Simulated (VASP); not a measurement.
# ZrAg2 (C2/m) in VASP: a series of runs, part 2 of 2

VASP 6.6.1. Earlier steps stand in the parts before.

## (3) Single point, PBEsol (shear of c along a, cell held: +3.0 %, then relaxed in part)

INCAR

```
ALGO = Fast
EDIFF = 1E-7
ENCUT = 520
GGA = PS
ISIF = 2
ISMEAR = 0
LASPH = True
LCHARG = False
LREAL = False
LWAVE = False
NBANDS = 43
NELM = 100
PREC = Accurate
SIGMA = 0.1
```

KPOINTS

```
k-points
0
Gamma
  10 10 4
```

POSCAR

```
ZrAg2
1.0
    3.5117110299      0.0000000000      0.0000000000
    0.0000000000      3.5117110299      0.0000000000
    0.2670093339      0.0000000000      8.9003111316
Zr Ag
2 4
Direct
    0.0000000000      0.0000000000      0.0000000000
    0.5000000000      0.5000000000      0.5000000000
    0.5004656151      0.5000000000      0.1722354407
   -0.0004656151      0.0000000000      0.3277645593
    0.0004656151      0.0000000000      0.6722354407
    0.4995343849      0.5000000000      0.8277645593
```

Potentials or basis: VASP PAW PBE potentials, release 64 (Zr_sv, Ag).

Started as:

```bash
cat potpaw_PBE.64/Zr_sv/POTCAR potpaw_PBE.64/Ag/POTCAR > POTCAR
mpirun -np 1 vasp_std > vasp.out
```

OUTCAR:

```text
EDIFF = 1E-7
   ENCUT = 520
   GGA = PS
   ISIF = 2
   ISMEAR = 0
   LASPH = True
   LREAL = False
   NELM = 100
   PREC = Accurate

 ion  position               nearest neighbor table
   1  0.000  0.000  0.000-   3 2.89   6 2.89   3 2.89   6 2.89   5 2.92   4 2.92   3 2.95   3 2.95
                             6 2.95   6 2.95
   2  0.500  0.500  0.500-   4 2.89   5 2.89   4 2.89   5 2.89   3 2.92   6 2.92   5 2.95   5 2.95
                             4 2.95   4 2.95
   3  0.500  0.500  0.172-   4 2.82   4 2.82   4 2.87   4 2.87   1 2.89   1 2.89   2 2.92   1 2.95
                             1 2.95   6 3.07
   4  1.000  0.000  0.328-   3 2.82   3 2.82   3 2.87   3 2.87   2 2.89   2 2.89   1 2.92   2 2.95
                             2 2.95   5 3.07
   5  0.000  0.000  0.672-   6 2.82   6 2.82   6 2.87   6 2.87   2 2.89   2 2.89   1 2.92   2 2.95
                             2 2.95   4 3.07
   6  0.500  0.500  0.828-   5 2.82   5 2.82   5 2.87   5 2.87   1 2.89   1 2.89   2 2.92   1 2.95
                             1 2.95   3 3.07

  LATTYP: Found a simple monoclinic cell.
 ALAT       =     3.5117110299
 B/A-ratio  =     1.0000000000
 C/A-ratio  =     2.5356059468
 COS(beta)  =    -0.0299865091

  Lattice vectors:

 A1 = (   3.5117110299,   0.0000000000,   0.0000000000)
 A2 = (   0.0000000000,  -3.5117110299,   0.0000000000)
 A3 = (  -0.2670093339,   0.0000000000,  -8.9003111316)

Analysis of symmetry for initial positions (statically):
=====================================================================
 Subroutine PRICEL returns following result:

  LATTYP: Found a base centered monoclinic cell.
 ALAT       =     9.4733113184
 B/A-ratio  =     0.3706951996
 C/A-ratio  =     0.3706951996
 COS(beta)  =    -0.3425097716

  Lattice vectors:

 A1 = (  -1.6223508480,   1.7558555149,   4.4501555658)
 A2 = (  -1.6223508480,  -1.7558555149,   4.4501555658)
[... 161 lines left out ...]
  volume/ion in A,a.u.               =      18.29       123.45
  Fermi-wavevector in a.u.,A,eV,Ry     =   1.395608  2.637317 26.500376  1.947723
  Thomas-Fermi vector in A             =   2.519044
   LORBIT       =      0    0 simple, 1 ext, 2 COOP (PROOUT), +10 PAW based schemes
   GGA     = PS    functional components
   LHFCALC =     F    Hartree Fock is set to
   AEXX    =    0.0000 exact exchange contribution
   IVDW    =     0    specifies the selected vdW correction
   LEPSILON=     F    determine dielectric tensor
   LRPA    =     F    only Hartree local field effects (RPA)
 non-spin polarized calculation
 RMM-DIIS sequential band-by-band and
 Gauss-broadening in eV      SIGMA  =   0.10
  energy-cutoff  :      520.00
  volume of cell :      109.76
 maximum number of plane-waves:      2996
 NGX is ok and might be reduce to    28
   NGX = 13   NGY = 13   NGZ = 33

 number of electron      67.9999991 magnetization

 Free energy of the ion-electron system (eV)
  ---------------------------------------------------
  ext. energy  EPLUGINS =         0.00000000
  ---------------------------------------------------
  free energy    TOTEN  =       -31.96218691 eV

  energy without entropy =      -31.94725347  energy(sigma->0) =      -31.95472019

 E-fermi :   9.5209     XC(G=0): -12.1878

 val. band max:        9.5200112907   @ k =   0.2000   0.0000  -0.0000
 cond. band min:       9.5210819228   @ k =   0.4000   0.0000  -0.0000
 fundamental gap:      0.0010706322
 Fermi energy:         9.5209164715

 k-point     1 :       0.0000    0.0000    0.0000
  band No.  band energies     occupation
      1     -39.8300      2.00000
      2     -39.8292      2.00000
      3     -18.0143      2.00000
      4     -18.0014      2.00000
      5     -17.7324      2.00000
      6     -17.7308      2.00000
[... 1093 lines left out ...]
     42      12.7900      0.00000
     43      13.8363      0.00000

 [... further k-points ...]

------------------------ aborting loop because EDIFF is reached ----------------------------------------

  FORCE on cell =-STRESS in cart. coord.  units (eV):
  Direction    XX          YY          ZZ          XY          YZ          ZX
  --------------------------------------------------------------------------------------
  -------------------------------------------------------------------------------------
  Total       -0.0976792      0.0040601     -0.0161218      0.0000000      0.0000000     -1.2789849
  in kB       -1.4258372      0.0592660     -0.2353318      0.0000000      0.0000000    -18.6695250
  external PRESSURE =      -0.5339677 kB  Pullay stress =       0.0000000 kB

 VOLUME and BASIS-vectors are now :
 -----------------------------------------------------------------------------
  energy-cutoff  :      520.00
  volume of cell :      109.76
      direct lattice vectors                 reciprocal lattice vectors
     3.511711030  0.000000000  0.000000000     0.284761471  0.000000000 -0.008542844
     0.000000000  3.511711030  0.000000000     0.000000000  0.284761471  0.000000000
     0.267009334  0.000000000  8.900311132     0.000000000  0.000000000  0.112355623

 POSITION                                       TOTAL-FORCE (eV/Angst)
 -----------------------------------------------------------------------------------
      0.00000      0.00000      0.00000         0.000000     -0.000000      0.000000
      1.88936      1.75586      4.45016         0.000000     -0.000000      0.000000
      1.80348      1.75586      1.53295        -0.006965      0.000000      0.009821
      3.59759      0.00000      2.91721         0.006965      0.000000     -0.009821
      0.18113      0.00000      5.98310        -0.006965     -0.000000      0.009821
      1.97524      1.75586      7.36736         0.006965     -0.000000     -0.009821
 -----------------------------------------------------------------------------------
    total drift:                                0.000000     -0.000000      0.000000

  FREE ENERGIE OF THE ION-ELECTRON SYSTEM (eV)
  ---------------------------------------------------
  free  energy   TOTEN  =       -31.9621869082 eV

  energy  without entropy=      -31.9472534690  energy(sigma->0) =      -31.95472019
```

OSZICAR:

```text
N       E                     dE             d eps       ncg     rms          rms(c)
DAV:   1     0.582812432575E+03    0.58281E+03   -0.35707E+04 11352   0.160E+03
[... 25 lines left out ...]
RMM:  27    -0.319621914055E+02   -0.35008E-05   -0.65996E-06 20120   0.115E-02    0.181E-02
RMM:  28    -0.319621888085E+02    0.25969E-05   -0.29243E-06 18422   0.752E-03    0.104E-02
RMM:  29    -0.319621873938E+02    0.14148E-05   -0.82908E-06 20945   0.133E-02    0.111E-02
RMM:  30    -0.319621871451E+02    0.24861E-06   -0.91627E-07 14581   0.446E-03    0.130E-02
RMM:  31    -0.319621869928E+02    0.15236E-06   -0.34859E-07  8360   0.245E-03    0.118E-02
RMM:  32    -0.319621868528E+02    0.13998E-06   -0.52736E-07 11349   0.307E-03    0.826E-03
RMM:  33    -0.319621869082E+02   -0.55365E-07   -0.24912E-07  9251   0.211E-03
   1 F= -.31962187E+02 E0= -.31954720E+02  d E =-.149334E-01
```

It took 28 min on 1 thread of Oxide Virtual Turin-like, shared host; peak memory 0.55 GiB.

Results:

```yaml
Free_energy: -31.9622 eV
Pressure: -0.1 GPa
Largest_force: 0.012 eV/Å
Band_gap_on_the_k_mesh: zero (bands 34 and 35 overlap by 0.21 eV)
```

Forces on the atoms (eV/Å):
```
Zr   0.000  0.000  0.000
Zr   0.000  0.000  0.000
Ag  -0.007  0.000  0.010
Ag   0.007  0.000 -0.010
Ag  -0.007  0.000  0.010
Ag   0.007  0.000 -0.010
```

Caveat: the cell differs from its parent crystal (shear of c along a, cell held: +3.0 %, then relaxed in part); the PAW data sets were made with another functional, which shifts forces and pressure a little.
